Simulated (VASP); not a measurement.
# FeGe with PBE + D3 + U: from relaxation to properties, part 2 of 5

What structure and properties does PBE + D3 + U give FeGe, and how near are they to the measured ones? The start is a cell from a database of measured crystal structures.

VASP 6.6.1; PBE with D3, DFT+U (Fe d 6.2 eV), spin-polarised from a ferromagnetic start; plane waves and PAW (Ge_d, Fe).

So far: Starting point; Full relaxation (PBE + D3 + U).

The database entry behind the starting cell differs from later determinations by our own check (about 0.2 % short), so it need not match the best structure at ambient conditions.

## (2) Full relaxation (PBE + D3 + U) (continued)

From OUTCAR (step 2):

```text
ion  position               nearest neighbor table
   1  0.158  0.342  0.658-   5 2.38   8 2.44   7 2.44   6 2.44   7 2.64   8 2.64   6 2.64   2 2.90
                             2 2.90   3 2.90   4 2.90   3 2.90   4 2.90
   2  0.342  0.658  0.158-   6 2.38   7 2.44   5 2.44   8 2.44   5 2.64   7 2.64   8 2.64   1 2.90
                             1 2.90   3 2.90   3 2.90   4 2.90   4 2.90
   3  0.658  0.158  0.342-   7 2.38   6 2.44   5 2.44   8 2.44   6 2.64   5 2.64   8 2.64   1 2.90
                             4 2.90   2 2.90   2 2.90   1 2.90   4 2.90
   4  0.842  0.842  0.842-   8 2.38   5 2.44   7 2.44   6 2.44   6 2.64   5 2.64   7 2.64   2 2.90
                             3 2.90   1 2.90   3 2.90   1 2.90   2 2.90
   5  0.865  0.635  0.365-   1 2.38   4 2.44   3 2.44   2 2.44   3 2.64   4 2.64   2 2.64   6 2.87
                             6 2.87   8 2.87   8 2.87   7 2.87   7 2.87
   6  0.635  0.365  0.865-   2 2.38   3 2.44   1 2.44   4 2.44   1 2.64   3 2.64   4 2.64   5 2.87
                             5 2.87   7 2.87   7 2.87   8 2.87   8 2.87
   7  0.365  0.865  0.635-   3 2.38   2 2.44   1 2.44   4 2.44   2 2.64   1 2.64   4 2.64   8 2.87
                             6 2.87   6 2.87   8 2.87   5 2.87   5 2.87
   8  0.135  0.135  0.135-   4 2.38   1 2.44   3 2.44   2 2.44   2 2.64   1 2.64   3 2.64   5 2.87
                             7 2.87   7 2.87   5 2.87   6 2.87   6 2.87

  LATTYP: Found a simple cubic cell.
 ALAT       =     4.6890000000

 Subroutine GETGRP returns: Found 12 space group operations
 (whereof  3 operations were pure point group operations)

The static configuration has the point symmetry C_3 .
 The point group associated with its full space group is T   .

 Found     11 irreducible k-points:

   k-points           NKPTS =     11   k-points in BZ     NKDIM =     11   number of bands    NBANDS=     58

   dimension x,y,z NGX =    32 NGY =   32 NGZ =   32
   dimension x,y,z NGXF=    64 NGYF=   64 NGZF=   64

   ENCUT  =  410.0 eV  30.13 Ry    5.49 a.u.   7.74  7.74  7.74*2*pi/ulx,y,z

   NELECT =      88.0000    total number of electrons

 k-points in reciprocal lattice and weights: Automatic mesh
   0.00000000  0.00000000  0.00000000       0.008
   0.20000000  0.00000000  0.00000000       0.048
   0.40000000  0.00000000  0.00000000       0.048
   0.20000000  0.20000000  0.00000000       0.096
   0.40000000  0.20000000  0.00000000       0.096
  -0.20000000  0.40000000  0.00000000       0.096
   0.40000000  0.40000000  0.00000000       0.096
   0.20000000  0.20000000  0.20000000       0.064
   0.40000000  0.20000000  0.20000000       0.192
   0.40000000  0.40000000  0.20000000       0.192
   0.40000000  0.40000000  0.40000000       0.064

 Edisp (eV)   -2.54497

atom =   5  type =  2  l = 2

 onsite density matrix

spin component  1

  0.9565 -0.0048 -0.0002  0.0048 -0.0002
 -0.0048  0.9565  0.0003  0.0048 -0.0000
 -0.0002  0.0003  0.9592  0.0001 -0.0000
  0.0048  0.0048  0.0001  0.9565 -0.0003
 -0.0002 -0.0000 -0.0000 -0.0003  0.9592

spin component  2

  0.3671  0.2701 -0.0174 -0.2701 -0.0048
  0.2701  0.3671  0.0128 -0.2701 -0.0126
 -0.0174  0.0128  0.1031 -0.0045  0.0000
 -0.2701 -0.2701 -0.0045  0.3671 -0.0174
 -0.0048 -0.0126  0.0000 -0.0174  0.1031

 occupancies and eigenvectors

  o =  0.0779  v =  0.0000  0.0000  0.0000  0.0000  0.0000  0.0546  0.5034 -0.1182  0.5580  0.6468      0.0000  0.0000  0.0000  0.0000  0.0000  0.0000  0.0000  0.0000  0.0000  0.0000
  o =  0.0779  v =  0.0000  0.0000  0.0000  0.0000  0.0000 -0.6128  0.3537 -0.6468 -0.2591 -0.1182      0.0000  0.0000  0.0000  0.0000  0.0000  0.0000  0.0000  0.0000  0.0000  0.0000
  o =  0.1224  v =  0.0000  0.0000  0.0000  0.0000  0.0000 -0.0720 -0.4247 -0.1015 -0.4967  0.7466      0.0000  0.0000  0.0000  0.0000  0.0000  0.0000  0.0000  0.0000  0.0000  0.0000
  o =  0.1224  v =  0.0000  0.0000  0.0000  0.0000  0.0000 -0.5320  0.3283  0.7466 -0.2036  0.1015      0.0000  0.0000  0.0000  0.0000  0.0000  0.0000  0.0000  0.0000  0.0000  0.0000
  o =  0.9073  v =  0.0000  0.0000  0.0000  0.0000  0.0000  0.5774  0.5774 -0.0000 -0.5774 -0.0000      0.0000  0.0000  0.0000  0.0000  0.0000  0.0000  0.0000  0.0000  0.0000  0.0000
  o =  0.9469  v =  0.5774  0.5774  0.0000 -0.5774 -0.0000  0.0000  0.0000  0.0000  0.0000  0.0000      0.0000  0.0000  0.0000  0.0000  0.0000  0.0000  0.0000  0.0000  0.0000  0.0000
  o =  0.9591  v =  0.1195 -0.0281  0.3795  0.0915  0.9125  0.0000  0.0000  0.0000  0.0000  0.0000      0.0000  0.0000  0.0000  0.0000  0.0000  0.0000  0.0000  0.0000  0.0000  0.0000
  o =  0.9591  v = -0.0366  0.1218 -0.9125  0.0852  0.3795  0.0000  0.0000  0.0000  0.0000  0.0000      0.0000  0.0000  0.0000  0.0000  0.0000  0.0000  0.0000  0.0000  0.0000  0.0000
  o =  0.9614  v = -0.6700  0.7244  0.1468  0.0544  0.0435  0.0000  0.0000  0.0000  0.0000  0.0000      0.0000  0.0000  0.0000  0.0000  0.0000  0.0000  0.0000  0.0000  0.0000  0.0000
  o =  0.9614  v =  0.4496  0.3554  0.0435  0.8050 -0.1468  0.0000  0.0000  0.0000  0.0000  0.0000      0.0000  0.0000  0.0000  0.0000  0.0000  0.0000  0.0000  0.0000  0.0000  0.0000

atom =   6  type =  2  l = 2

 onsite density matrix

spin component  1

  0.9565  0.0048 -0.0002 -0.0048 -0.0002
  0.0048  0.9565 -0.0003  0.0048  0.0000
 -0.0002 -0.0003  0.9592 -0.0001 -0.0000
 -0.0048  0.0048 -0.0001  0.9565  0.0003
 -0.0002  0.0000 -0.0000  0.0003  0.9592

spin component  2

  0.3671 -0.2701 -0.0174  0.2701 -0.0048
 -0.2701  0.3671 -0.0128 -0.2701  0.0126
 -0.0174 -0.0128  0.1031  0.0045  0.0000
  0.2701 -0.2701  0.0045  0.3671  0.0174
 -0.0048  0.0126  0.0000  0.0174  0.1031

 occupancies and eigenvectors

  o =  0.0779  v =  0.0000  0.0000  0.0000  0.0000  0.0000 -0.0770 -0.5671 -0.2531 -0.4901  0.6068      0.0000  0.0000  0.0000  0.0000  0.0000  0.0000  0.0000  0.0000  0.0000  0.0000
  o =  0.0779  v =  0.0000  0.0000  0.0000  0.0000  0.0000 -0.6104 -0.2385 -0.6068  0.3719 -0.2531      0.0000  0.0000  0.0000  0.0000  0.0000  0.0000  0.0000  0.0000  0.0000  0.0000
  o =  0.1224  v =  0.0000  0.0000  0.0000  0.0000  0.0000 -0.3598 -0.5249  0.6358 -0.1651 -0.4044      0.0000  0.0000  0.0000  0.0000  0.0000  0.0000  0.0000  0.0000  0.0000  0.0000
  o =  0.1224  v =  0.0000  0.0000  0.0000  0.0000  0.0000  0.3984 -0.1125 -0.4044 -0.5108 -0.6358      0.0000  0.0000  0.0000  0.0000  0.0000  0.0000  0.0000  0.0000  0.0000  0.0000
  o =  0.9073  v =  0.0000  0.0000  0.0000  0.0000  0.0000  0.5774 -0.5774 -0.0000  0.5774  0.0000      0.0000  0.0000  0.0000  0.0000  0.0000  0.0000  0.0000  0.0000  0.0000  0.0000
[...]
-0.0048 -0.0048  0.0001  0.9565 -0.0003
  0.0002  0.0000 -0.0000 -0.0003  0.9592

spin component  2

  0.3671  0.2701  0.0174  0.2701  0.0048
  0.2701  0.3671 -0.0128  0.2701  0.0126
  0.0174 -0.0128  0.1031 -0.0045  0.0000
  0.2701  0.2701 -0.0045  0.3671 -0.0174
  0.0048  0.0126  0.0000 -0.0174  0.1031

 occupancies and eigenvectors

  o =  0.0779  v =  0.0000  0.0000  0.0000  0.0000  0.0000  0.4057 -0.6034 -0.5496  0.1977  0.3609      0.0000  0.0000  0.0000  0.0000  0.0000  0.0000  0.0000  0.0000  0.0000  0.0000
  o =  0.0779  v =  0.0000  0.0000  0.0000  0.0000  0.0000 -0.4625 -0.1201  0.3609  0.5826  0.5496      0.0000  0.0000  0.0000  0.0000  0.0000  0.0000  0.0000  0.0000  0.0000  0.0000
  o =  0.1224  v =  0.0000  0.0000  0.0000  0.0000  0.0000 -0.1920  0.5301 -0.4471 -0.3382  0.6065      0.0000  0.0000  0.0000  0.0000  0.0000  0.0000  0.0000  0.0000  0.0000  0.0000
  o =  0.1224  v =  0.0000  0.0000  0.0000  0.0000  0.0000  0.5013 -0.0844  0.6065 -0.4169  0.4471      0.0000  0.0000  0.0000  0.0000  0.0000  0.0000  0.0000  0.0000  0.0000  0.0000
  o =  0.9073  v =  0.0000  0.0000  0.0000  0.0000  0.0000  0.5774  0.5774  0.0000  0.5774  0.0000      0.0000  0.0000  0.0000  0.0000  0.0000  0.0000  0.0000  0.0000  0.0000  0.0000
  o =  0.9469  v =  0.5774  0.5774  0.0000  0.5774  0.0000  0.0000  0.0000  0.0000  0.0000  0.0000      0.0000  0.0000  0.0000  0.0000  0.0000  0.0000  0.0000  0.0000  0.0000  0.0000
  o =  0.9591  v =  0.1208 -0.0884 -0.8057 -0.0323 -0.5722  0.0000  0.0000  0.0000  0.0000  0.0000      0.0000  0.0000  0.0000  0.0000  0.0000  0.0000  0.0000  0.0000  0.0000  0.0000
  o =  0.9591  v =  0.0324  0.0884  0.5722 -0.1208 -0.8057  0.0000  0.0000  0.0000  0.0000  0.0000      0.0000  0.0000  0.0000  0.0000  0.0000  0.0000  0.0000  0.0000  0.0000  0.0000
  o =  0.9614  v = -0.0274  0.7121 -0.1212 -0.6847  0.0936  0.0000  0.0000  0.0000  0.0000  0.0000      0.0000  0.0000  0.0000  0.0000  0.0000  0.0000  0.0000  0.0000  0.0000  0.0000
  o =  0.9614  v =  0.8064 -0.3795  0.0936 -0.4269  0.1212  0.0000  0.0000  0.0000  0.0000  0.0000      0.0000  0.0000  0.0000  0.0000  0.0000  0.0000  0.0000  0.0000  0.0000  0.0000

 average (electrostatic) potential at core
       1 -72.9933       2 -72.9933       3 -72.9933       4 -72.9933       5 -44.4731
       6 -44.4731       7 -44.4731       8 -44.4731

 E-fermi :   6.1857

 spin component 1
 k-point     1 :       0.0000    0.0000    0.0000
  band No.  band energies     occupation
    ...
     46       2.3017      1.00000
     47       2.3017      1.00000
     48       5.3533      1.00000
     49       5.3533      1.00000
     50       5.3533      1.00000
     51       6.5689      0.00047
     52       6.5689      0.00047
     53       7.1217      0.00000
     54       7.1217      0.00000
     55       7.1217      0.00000
    ...

 k-point     2 :       0.2000    0.0000    0.0000
  band No.  band energies     occupation
    ...
     47       3.9689      1.00000
     48       4.1987      1.00000
     49       4.6437      1.00000
     50       5.3073      1.00000
     51       5.4836      1.00000
     52       6.9400      0.00000
     53       7.3141      0.00000
     54       7.4109      0.00000
     55       7.7773      0.00000
     56       9.0451      0.00000
    ...

 k-point     3 :       0.4000    0.0000    0.0000
  band No.  band energies     occupation
    ...
     47       3.4550      1.00000
     48       3.9213      1.00000
     49       4.1415      1.00000
     50       4.5681      1.00000
     51       6.1724      0.56613
     52       7.4432      0.00000
     53       7.8245      0.00000
     54       7.9600      0.00000
     55       8.1079      0.00000
     56       8.3642      0.00000
    ...

 k-point     4 :       0.2000    0.2000    0.0000
  band No.  band energies     occupation
    ...
     48       4.2892      1.00000
     49       4.4068      1.00000
     50       5.5303      1.00000
     51       5.6807      0.99996
     52       6.0801      0.89215
     53       7.3942      0.00000
     54       7.5195      0.00000
     55       8.3554      0.00000
     56       8.7833      0.00000
     57       9.3954      0.00000
    ...

 k-point     5 :       0.4000    0.2000    0.0000
  band No.  band energies     occupation
    ...
     47       3.1687      1.00000
     48       3.6211      1.00000
     49       5.1753      1.00000
     50       5.4263      1.00000
     51       5.7274      0.99990
     52       6.4234      0.00854
     53       7.2010      0.00000
     54       7.3514      0.00000
     55       7.7673      0.00000
     56       9.4945      0.00000
    ...

 k-point     6 :      -0.2000    0.4000    0.0000
  band No.  band energies     occupation
    ...
     47       3.4989      1.00000
     48       3.9230      1.00000
     49       4.9418      1.00000
     50       5.3391      1.00000
     51       6.0246      0.96164
     52       6.2205      0.33266
     53       7.0567      0.00000
     54       7.1801      0.00000
     55       8.1950      0.00000
     56       9.4656      0.00000
    ...

 Edisp (eV)   -2.54492

  Total       0.04996     0.04996     0.04996    -0.00000    -0.00000     0.00000
  in kB       0.59777     0.59777     0.59777    -0.00000    -0.00000     0.00000
  external pressure =        0.60 kB  Pullay stress =        0.00 kB

  energy-cutoff  :      410.00
  volume of cell :      133.89
      direct lattice vectors                 reciprocal lattice vectors
     5.115887828  0.000000000  0.000000000     0.195469493  0.000000000 -0.000000000
    -0.000000000  5.115887828 -0.000000000    -0.000000000  0.195469493  0.000000000
     0.000000000 -0.000000000  5.115887828    -0.000000000  0.000000000  0.195469493

 POSITION                                       TOTAL-FORCE (eV/Angst)
 -----------------------------------------------------------------------------------
      0.77163      1.78631      3.32958         0.002004     -0.002004      0.002004
      1.78631      3.32958      0.77163        -0.002004      0.002004      0.002004
      3.32958      0.77163      1.78631         0.002004      0.002004     -0.002004
      4.34426      4.34426      4.34426        -0.002004     -0.002004     -0.002004
      4.36509      3.30874      1.80715         0.001176     -0.001176      0.001176
      3.30874      1.80715      4.36509        -0.001176      0.001176      0.001176
      1.80715      4.36509      3.30874         0.001176      0.001176     -0.001176
      0.75080      0.75080      0.75080        -0.001176     -0.001176     -0.001176
 -----------------------------------------------------------------------------------
    total drift:                                0.000001      0.000000     -0.000000

  FREE ENERGIE OF THE ION-ELECTRON SYSTEM (eV)
  ---------------------------------------------------
  free  energy   TOTEN  =       -36.8714378794 eV

  energy  without entropy=      -36.8279590999  energy(sigma->0) =      -36.84969849

 reached required accuracy - stopping structural energy minimisation

 total charge
# of ion       s       p       d       tot
------------------------------------------
    1        1.210   1.064  10.021  12.295
    2        1.210   1.064  10.021  12.295
    3        1.210   1.064  10.021  12.295
    4        1.210   1.064  10.021  12.295
    5        0.372   0.356   6.076   6.804
    6        0.372   0.356   6.076   6.804
    7        0.372   0.356   6.076   6.804
    8        0.372   0.356   6.076   6.804
--------------------------------------------------
tot          6.328   5.680  64.390  76.397

 magnetization (x)
# of ion       s       p       d       tot
------------------------------------------
    1        0.018  -0.096  -0.009  -0.087
    2        0.018  -0.096  -0.009  -0.087
    3        0.018  -0.096  -0.009  -0.087
    4        0.018  -0.096  -0.009  -0.087
    5        0.031  -0.003   3.476   3.504
    6        0.031  -0.003   3.476   3.504
    7        0.031  -0.003   3.476   3.504
    8        0.031  -0.003   3.476   3.504
--------------------------------------------------
tot          0.194  -0.393  13.866  13.667

[... 6 further parts left out ...]
```

The magnetic state follows from one typed start and may not be the lowest. The k-mesh is coarse for a metal. A U on the itinerant d states of such a compound is hard to justify; it moves the bands at the Fermi level and favours large moments. After so large a change of volume the plane waves of the start cell no longer fit, so the final stress carries a basis-set error. Dispersion corrections of this kind ignore metallic screening and tend to overbind metals. The run keeps the 12 symmetry operations of its start, so it cannot find a distortion of lower symmetry.

Step by step (22 of 37):

```csv
step,energy less that of the first step (eV),largest force (eV/Å),pressure (GPa),volume (Å³)
1,0.0000,0.6099,14.65,103.10
3,-1.9117,0.3821,-1.53,133.44
4,-1.2036,0.3991,0.00,130.36
6,-1.5978,2.5948,153.31,132.19
8,-1.9119,0.3415,0.76,133.15
10,-1.9120,0.3592,-0.06,133.23
11,-1.9120,0.3547,0.15,133.21
13,-1.9126,0.3534,0.06,133.21
15,-1.9151,0.3465,0.00,133.23
16,-1.9185,0.3381,-0.01,133.26
18,-1.9366,0.2871,-0.23,133.42
20,-1.9780,0.1040,-1.81,134.07
22,-1.9793,0.0975,-1.34,133.98
23,-1.9800,0.0924,-0.95,133.92
25,-1.9807,0.0789,0.09,133.81
27,-1.9813,0.0662,0.68,133.78
28,-1.9826,0.0380,1.67,133.75
30,-1.9829,0.0345,2.64,133.73
32,-1.9833,0.0295,2.30,133.75
34,-1.9842,0.0119,1.02,133.82
35,-1.9846,0.0068,-0.24,133.91
37,-1.9846,0.0035,0.06,133.89
```

```csv
"conventional cell, symmetrised",before,after,change
a (Å),4.689,5.116,+9.1 %
b (Å),4.689,5.116,+9.1 %
c (Å),4.689,5.116,+9.1 %
volume (Å³/atom),12.89,16.74,+29.9 %
```

The atoms that moved most (Å, as changes of fractional coordinates times the final cell):

```csv
atom,dx,dy,dz,length
Fe8,0.060,0.060,0.060,0.104
Fe5,-0.060,0.060,-0.060,0.104
Fe6,0.060,-0.060,-0.060,0.104
Fe7,-0.060,-0.060,0.060,0.104
Ge4,0.037,0.037,0.037,0.064
Ge1,-0.037,0.037,-0.037,0.064
Ge2,0.037,-0.037,-0.037,0.064
Ge3,-0.037,-0.037,0.037,0.064
```

The relaxed structure:

```xyz
8
Lattice="5.1159 0.0000 0.0000 0.0000 5.1159 0.0000 0.0000 0.0000 5.1159" Properties=species:S:1:pos:R:3 pbc="T T T"
Ge    0.7716    1.7863    3.3296
Ge    1.7863    3.3296    0.7716
Ge    3.3296    0.7716    1.7863
Ge    4.3443    4.3443    4.3443
Fe    4.3651    3.3087    1.8071
Fe    3.3087    1.8071    4.3651
Fe    1.8071    4.3651    3.3087
Fe    0.7508    0.7508    0.7508
```

This step gave:

```
electrons                                         : 88
bands                                             : 58
irreducible k-points                              : 11
symmetry operations                               : 12
free energy (TOTEN)                               : -36.87 eV
energy at zero smearing                           : -36.85 eV
Fermi energy                                      : 6.186 eV
pressure                                          : 0.05978 GPa
moment of the cell, from the last line of the log : 13.21 μB
metallic                                          : yes
SCF cycles over all ionic steps                   : 278
```

Spin moment in the PAW sphere by atom:

```csv
atom,spin moment in the PAW sphere (μB)
Ge1,-0.09
Ge2,-0.09
Ge3,-0.09
Ge4,-0.09
Fe5,3.50
Fe6,3.50
Fe7,3.50
Fe8,3.50
```

It ends with a largest force of 0.003 eV/Å and a pressure of 0.06 GPa. The volume lies +29.9 % from that of the database's start. That is far more than a functional's usual error.

What the underlying runs cost (VASP, cell relaxation, PBE+U with dispersion, spin-polarised, FeGe, 8 atoms, k-mesh 5×5×5, cutoff 410 eV): 2 runs, 9.9 to 10 min each, on 4 MPI ranks of Intel Xeon 6975P-C (Granite Rapids), shared host.

(Part 2 of 5 ends here.)

[Lines on the potential files, build, host, timing and source positions are cut from VASP's logs without a mark.]

[Logs are printed without paths, hosts, clocks, repeated set-up lines and the standing remarks that a program may print on its own settings, such as how far it seeks lower states.]

[Hosts, paths, dates, database ids (printed as entryN), source tags and the programs' standing remarks are cut or masked in the printed files.]

[A measured line is paired with the nearest computed mode of its activity, which favours agreement.]

[In band tables of VASP the shares of atoms and orbitals are scaled to a sum of 1 inside the atoms' spheres.]
